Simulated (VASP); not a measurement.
# Ba2CuSO2 (P4/mmm) in VASP: single point with PBE

Aim: the single point of Ba2CuSO2 with PBE.

Everything below comes from runs of VASP 6.6.1. Logs are shortened: lines on timing, memory, paths and dates and some standing lists are left out, and cuts for length are marked.

**1. Starting point**

The structure is tetragonal, space group P4/mmm (No. 123). Conventional cell: a = 3.995 Å, b = 3.995 Å, c = 7.400 Å, α = 90.00°, β = 90.00°, γ = 90.00°. Ba (site symmetry 4mm) has 4 O at 2.76 Å as nearest neighbours. Cu (site symmetry 4/mmm) is surrounded by 4 O at 2.00 Å. Around S (site symmetry 4/mmm) lie 8 Ba at 3.35 Å and 2 Cu at 3.70 Å. O (site symmetry mmm) is surrounded by 2 Cu at 2.00 Å.

The cell comes from a database or a generator and needn't be the stable form of this composition.

**2. Single point, PBE**

File INCAR:

```
  ALGO = Fast
  EDIFF = 1E-7
  ENCUT = 520
  GGA = PE
  ISIF = 2
  ISMEAR = 1
  LASPH = T
  LCHARG = T
  LELF = T
  LREAL = F
  LVHAR = T
  LWAVE = F
  NBANDS = 34
  NELM = 100
  PREC = Accurate
  SIGMA = 0.05
```

File KPOINTS:

```
k-points
0
Gamma
  6 6 3
```

File POSCAR:

```
Ba2CuSO2
1.0
    3.9951740000      0.0000000000      0.0000000000
    0.0000000000      3.9951740000      0.0000000000
    0.0000000000      0.0000000000      7.4000870000
Ba Cu S O
2 1 1 2
Direct
    0.5000000000      0.5000000000      0.7574590000
    0.5000000000      0.5000000000      0.2425410000
    0.0000000000      0.0000000000      0.5000000000
    0.0000000000      0.0000000000      0.0000000000
    0.0000000000      0.5000000000      0.5000000000
    0.5000000000      0.0000000000      0.5000000000
```

Potentials or basis: VASP PAW PBE potentials, release 64 (Ba_sv, Cu, S, O).

Command:

```
$ cat potpaw_PBE.64/Ba_sv/POTCAR potpaw_PBE.64/Cu/POTCAR potpaw_PBE.64/S/POTCAR potpaw_PBE.64/O/POTCAR > POTCAR
$ mpirun -np 1 vasp_std > vasp.out
```

OUTCAR:

```text
EDIFF = 1E-7
   ENCUT = 520
   GGA = PE
   ISIF = 2
   ISMEAR = 1
   LASPH = T
   LREAL = F
   NELM = 100
   PREC = Accurate

 ion  position               nearest neighbor table
   1  0.500  0.500  0.757-   5 2.76   6 2.76   6 2.76   5 2.76   4 3.35   4 3.35   4 3.35   4 3.35
                             3 3.41   3 3.41   3 3.41   3 3.41   2 3.59   2 3.81
   2  0.500  0.500  0.243-   5 2.76   6 2.76   6 2.76   5 2.76   4 3.35   4 3.35   4 3.35   4 3.35
                             3 3.41   3 3.41   3 3.41   3 3.41   1 3.59   1 3.81
   3  0.000  0.000  0.500-   5 2.00   6 2.00   5 2.00   6 2.00   1 3.41   2 3.41   1 3.41   1 3.41
                             2 3.41   2 3.41   1 3.41   2 3.41
   4  0.000  0.000  0.000-   1 3.35   2 3.35   1 3.35   2 3.35   1 3.35   2 3.35   1 3.35   2 3.35

   5  0.000  0.500  0.500-   3 2.00   3 2.00   1 2.76   2 2.76   1 2.76   2 2.76
   6  0.500  0.000  0.500-   3 2.00   3 2.00   1 2.76   1 2.76   2 2.76   2 2.76

  LATTYP: Found a simple tetragonal cell.
 ALAT       =     3.9951740000
 C/A-ratio  =     1.8522564975

  Lattice vectors:

 A1 = (   3.9951740000,   0.0000000000,   0.0000000000)
 A2 = (   0.0000000000,   3.9951740000,   0.0000000000)
 A3 = (   0.0000000000,   0.0000000000,   7.4000870000)

Analysis of symmetry for initial positions (statically):
=====================================================================
 Subroutine PRICEL returns:
 Original cell was already a primitive cell.

 Routine SETGRP: Setting up the symmetry group for a
 simple tetragonal supercell.

 Subroutine GETGRP returns: Found 16 space group operations
 (whereof 16 operations were pure point group operations)
 out of a pool of 16 trial point group operations.

The static configuration has the point symmetry D_4h.

Analysis of symmetry for dynamics (positions and initial velocities):
=====================================================================
 Subroutine PRICEL returns:
 Original cell was already a primitive cell.

 Routine SETGRP: Setting up the symmetry group for a
 simple tetragonal supercell.

 Subroutine GETGRP returns: Found 16 space group operations
 (whereof 16 operations were pure point group operations)
 out of a pool of 16 trial point group operations.

The dynamic configuration has the point symmetry D_4h.

 Subroutine INISYM returns: Found 16 space group operations
 (whereof 16 operations are pure point group operations),
 and found     1 'primitive' translations

----------------------------------------------------------------------------------------

                                     Primitive cell

  volume of cell :     118.1159

  direct lattice vectors                    reciprocal lattice vectors
     3.995174000  0.000000000  0.000000000     0.250301989  0.000000000  0.000000000
     0.000000000  3.995174000  0.000000000     0.000000000  0.250301989  0.000000000
     0.000000000  0.000000000  7.400087000     0.000000000  0.000000000  0.135133546

  length of vectors
     3.995174000  3.995174000  7.400087000     0.250301989  0.250301989  0.135133546

  position of ions in fractional coordinates (direct lattice)
     0.500000000  0.500000000  0.757459000
     0.500000000  0.500000000  0.242541000
     0.000000000  0.000000000  0.500000000
     0.000000000  0.000000000  0.000000000
     0.000000000  0.500000000  0.500000000
     0.500000000  0.000000000  0.500000000

  ion indices of the primitive-cell ions
   primitive index   ion index
                 1           1
                 2           2
                 3           3
                 4           4
                 5           5
                 6           6

----------------------------------------------------------------------------------------

 KPOINTS: k-points

Automatic generation of k-mesh.
 Grid dimensions read from file:
 generate k-points for:    6    6    3

 Generating k-lattice:

  Cartesian coordinates                     Fractional coordinates (reciprocal lattice)
     0.041716998  0.000000000  0.000000000     0.166666667  0.000000000  0.000000000
     0.000000000  0.041716998  0.000000000     0.000000000  0.166666667  0.000000000
     0.000000000  0.000000000  0.045044515     0.000000000  0.000000000  0.333333333

  Length of vectors
     0.041716998  0.041716998  0.045044515

  Shift w.r.t. Gamma in fractional coordinates (k-lattice)
     0.000000000  0.000000000  0.000000000

 Subroutine IBZKPT returns following result:
 ===========================================

 Found     20 irreducible k-points:

 Following reciprocal coordinates:
            Coordinates               Weight
  0.000000  0.000000  0.000000      1.000000
  0.166667  0.000000  0.000000      4.000000
  0.333333  0.000000  0.000000      4.000000
  0.500000  0.000000  0.000000      2.000000
  0.166667  0.166667  0.000000      4.000000
  0.333333  0.166667  0.000000      8.000000
[... 12 lines left out ...]
  0.500000  0.333333  0.333333      8.000000
  0.500000  0.500000  0.333333      2.000000
   k-points           NKPTS =     20   k-points in BZ     NKDIM =     20   number of bands    NBANDS=     34
   number of dos      NEDOS =    301   number of ions     NIONS =      6
   total plane-waves  NPLWV =  50400
   dimension x,y,z NGX =    30 NGY =   30 NGZ =   56
   dimension x,y,z NGXF=    60 NGYF=   60 NGZF=  112
   ions per type =               2   1   1   2
   NGX,Y,Z   is equivalent  to a cutoff of  12.48, 12.48, 12.58 a.u.
   NGXF,Y,Z  is equivalent  to a cutoff of  24.97, 24.97, 25.16 a.u.
 SYSTEM =  unknown system
   PREC   = accura    normal or accurate (medium, high low for compatibility)
   ISTART =      0    job   : 0-new  1-cont  2-samecut
   ICHARG =      2    charge: 1-file 2-atom 10-const
   ISPIN  =      1    spin polarized calculation?
   LNONCOLLINEAR =      F non collinear calculations
   LSORBIT =      F    spin-orbit coupling
   LASPH  =      T    aspherical Exc in radial PAW
   ENCUT  =  520.0 eV  38.22 Ry    6.18 a.u.   7.43  7.43 13.76*2*pi/ulx,y,z
   NELM   =    100;   NELMIN=  2; NELMDL= -5     # of ELM steps
   EDIFF  = 0.1E-06   stopping-criterion for ELM
   LREAL  =      F    real-space projection
   EDIFFG = 0.1E-05   stopping-criterion for IOM
   NSW    =      0    number of steps for IOM
   IBRION =     -1    ionic relax: 0-MD 1-quasi-New 2-CG
   NFREE  =      0    steps in history (QN), initial steepest desc. (CG)
   ISIF   =      2    stress and relaxation
   ISYM   =      2    0-nonsym 1-usesym 2-fastsym
   POTIM  = 0.5000    time-step for ionic-motion
   TEBEG  =    0.0;   TEEND  =   0.0 temperature during run
   PSTRESS=    0.0 pullay stress
   NELECT =      49.0000    total number of electrons
   NUPDOWN=      -1.0000    fix difference up-down
   EMIN   =  10.00;   EMAX   =-10.00  energy-range for DOS
   EFERMI =   0.00;   METHOD = LEGACY
   ISMEAR =     1;   SIGMA  =   0.05  broadening in eV -4-tet -1-fermi 0-gaus
   EFERMI_NEDOS =   21; number of points for ismear=-14 and -15
   IALGO  =     68    algorithm
   IMIX   =      4    mixing-type and parameters
     AMIX     =   0.40;   BMIX     =  1.00
     AMIX_MAG =   1.60;   BMIX_MAG =  1.00
  volume/ion in A,a.u.               =      19.69       132.85
  Fermi-wavevector in a.u.,A,eV,Ry     =   1.220968  2.307294 20.283045  1.490762
  Thomas-Fermi vector in A             =   2.356166
   LORBIT       =      0    0 simple, 1 ext, 2 COOP (PROOUT), +10 PAW based schemes
   GGA     = PE    functional components
   LHFCALC =     F    Hartree Fock is set to
   AEXX    =    0.0000 exact exchange contribution
   IVDW    =     0    specifies the selected vdW correction
   LEPSILON=     F    determine dielectric tensor
   LRPA    =     F    only Hartree local field effects (RPA)
 non-spin polarized calculation
 RMM-DIIS sequential band-by-band and
 Methfessel and Paxton  Order N= 1 SIGMA  =   0.05
  energy-cutoff  :      520.00
  volume of cell :      118.12
 maximum number of plane-waves:      3219
 NGX is ok and might be reduce to    30
   NGX = 15   NGY = 15   NGZ = 27

 number of electron      49.0000013 magnetization

 Free energy of the ion-electron system (eV)
  ---------------------------------------------------
  ext. energy  EPLUGINS =         0.00000000
  ---------------------------------------------------
  free energy    TOTEN  =       -32.01039976 eV

  energy without entropy =      -32.00800243  energy(sigma->0) =      -32.00960065

 E-fermi :   3.0935     XC(G=0):  -9.9698

 val. band max:        3.0878581571   @ k =   0.3333   0.1667   0.0000
 cond. band min:       3.1075951273   @ k =   0.3333   0.1667   0.3333
 fundamental gap:      0.0197369703
 Fermi energy:         3.0935371322

 k-point     1 :       0.0000    0.0000    0.0000
  band No.  band energies     occupation
      1     -23.3893      2.00000
      2     -23.2226      2.00000
      3     -14.6959      2.00000
      4     -13.5591      2.00000
      5      -9.1079      2.00000
      6      -8.4117      2.00000
[... 26 lines left out ...]
     33      10.3576      0.00000
     34      10.4114      0.00000

 k-point     2 :       0.1667    0.0000    0.0000
  band No.  band energies     occupation
      1     -23.3707      2.00000
      2     -23.2083      2.00000
      3     -14.6210      2.00000
      4     -13.6324      2.00000
      5      -9.2271      2.00000
      6      -8.4028      2.00000
[... 26 lines left out ...]
     33       9.4497      0.00000
     34      10.6061      0.00000

 k-point     3 :       0.3333    0.0000    0.0000
  band No.  band energies     occupation
      1     -23.3329      2.00000
      2     -23.1795      2.00000
      3     -14.4285      2.00000
      4     -13.8279      2.00000
      5      -9.2845      2.00000
      6      -8.7872      2.00000
[... 26 lines left out ...]
     33       9.2542      0.00000
     34      10.1249      0.00000

 k-point     4 :       0.5000    0.0000    0.0000
  band No.  band energies     occupation
      1     -23.3138      2.00000
      2     -23.1649      2.00000
      3     -14.2571      2.00000
      4     -14.0033      2.00000
      5      -9.1819      2.00000
      6      -8.9674      2.00000
[... 26 lines left out ...]
     33       9.0918      0.00000
     34       9.6381      0.00000

 k-point     5 :       0.1667    0.1667    0.0000
  band No.  band energies     occupation
      1     -23.3524      2.00000
      2     -23.1942      2.00000
      3     -14.5503      2.00000
      4     -13.6917      2.00000
      5      -9.2952      2.00000
      6      -8.4473      2.00000
[... 473 lines left out ...]
 k-point    18 :       0.3333    0.3333    0.3333
  band No.  band energies     occupation
      1     -23.2475      2.00000
      2     -23.1712      2.00000
      3     -14.2246      2.00000
      4     -13.9366      2.00000
      5      -9.0893      2.00000
      6      -8.8716      2.00000
[... 26 lines left out ...]
     33       9.8287      0.00000
     34      10.1848      0.00000

 k-point    19 :       0.5000    0.3333    0.3333
  band No.  band energies     occupation
      1     -23.2309      2.00000
      2     -23.1555      2.00000
      3     -14.1039      2.00000
      4     -14.0331      2.00000
      5      -9.0992      2.00000
      6      -8.9241      2.00000
[... 26 lines left out ...]
     33      10.5704      0.00000
     34      10.7669      0.00000

 k-point    20 :       0.5000    0.5000    0.3333
  band No.  band energies     occupation
      1     -23.2147      2.00000
      2     -23.1400      2.00000
      3     -14.0510      2.00000
      4     -14.0510      2.00000
      5      -8.9645      2.00000
      6      -8.9645      2.00000
[... 26 lines left out ...]
     33      11.3708      0.00000
     34      11.8509      0.00000

------------------------ aborting loop because EDIFF is reached ----------------------------------------

  FORCE on cell =-STRESS in cart. coord.  units (eV):
  Direction    XX          YY          ZZ          XY          YZ          ZX
  --------------------------------------------------------------------------------------
  -------------------------------------------------------------------------------------
  Total        0.7917961      0.7917961      0.5027828      0.0000000     -0.0000000      0.0000000
  in kB       10.7402834     10.7402834      6.8199747      0.0000000     -0.0000000      0.0000000
  external PRESSURE =       9.4335138 kB  Pullay stress =       0.0000000 kB

 VOLUME and BASIS-vectors are now :
 -----------------------------------------------------------------------------
  energy-cutoff  :      520.00
  volume of cell :      118.12
      direct lattice vectors                 reciprocal lattice vectors
     3.995174000  0.000000000  0.000000000     0.250301989  0.000000000  0.000000000
     0.000000000  3.995174000  0.000000000     0.000000000  0.250301989  0.000000000
     0.000000000  0.000000000  7.400087000     0.000000000  0.000000000  0.135133546

 POSITION                                       TOTAL-FORCE (eV/Angst)
 -----------------------------------------------------------------------------------
      1.99759      1.99759      5.60526         0.000000     -0.000000     -0.130639
      1.99759      1.99759      1.79482        -0.000000      0.000000      0.130639
      0.00000      0.00000      3.70004         0.000000      0.000000     -0.000000
      0.00000      0.00000      0.00000         0.000000      0.000000     -0.000000
      0.00000      1.99759      3.70004         0.000000      0.000000     -0.000000
      1.99759      0.00000      3.70004         0.000000      0.000000     -0.000000
 -----------------------------------------------------------------------------------
    total drift:                                0.000000      0.000000      0.000000

  FREE ENERGIE OF THE ION-ELECTRON SYSTEM (eV)
  ---------------------------------------------------
  free  energy   TOTEN  =       -32.0103997572 eV

  energy  without entropy=      -32.0080024334  energy(sigma->0) =      -32.00960065
```

Run time: 2.4 min. Hardware: 1 thread of AMD EPYC 9R45 (Zen 5), shared host; peak memory 0.24 GiB.

What came out:

```yaml
Free_energy: -32.0104 eV
Pressure: 0.9 GPa
Largest_force: 0.131 eV/Å
Band_gap_on_the_k_mesh: none (metal or under the smearing width)
```

Forces on the atoms (eV/Å):
```
Ba   0.000  0.000 -0.131
Ba   0.000  0.000  0.131
Cu   0.000  0.000  0.000
S    0.000  0.000  0.000
O    0.000  0.000  0.000
O    0.000  0.000  0.000
```

Stress tensor (GPa, compression positive):
```
1.07 0.00 0.00
0.00 1.07 0.00
0.00 0.00 0.68
```

Caveat: an odd number of electrons without spin polarisation forces a metal; a magnetic or distorted state may lie lower; the run has no spin polarisation; semilocal functionals often make such compounds metallic where correlation or magnetic order opens a gap, which also shifts bond lengths. The run has no spin-orbit coupling, so splittings on Ba are missing.
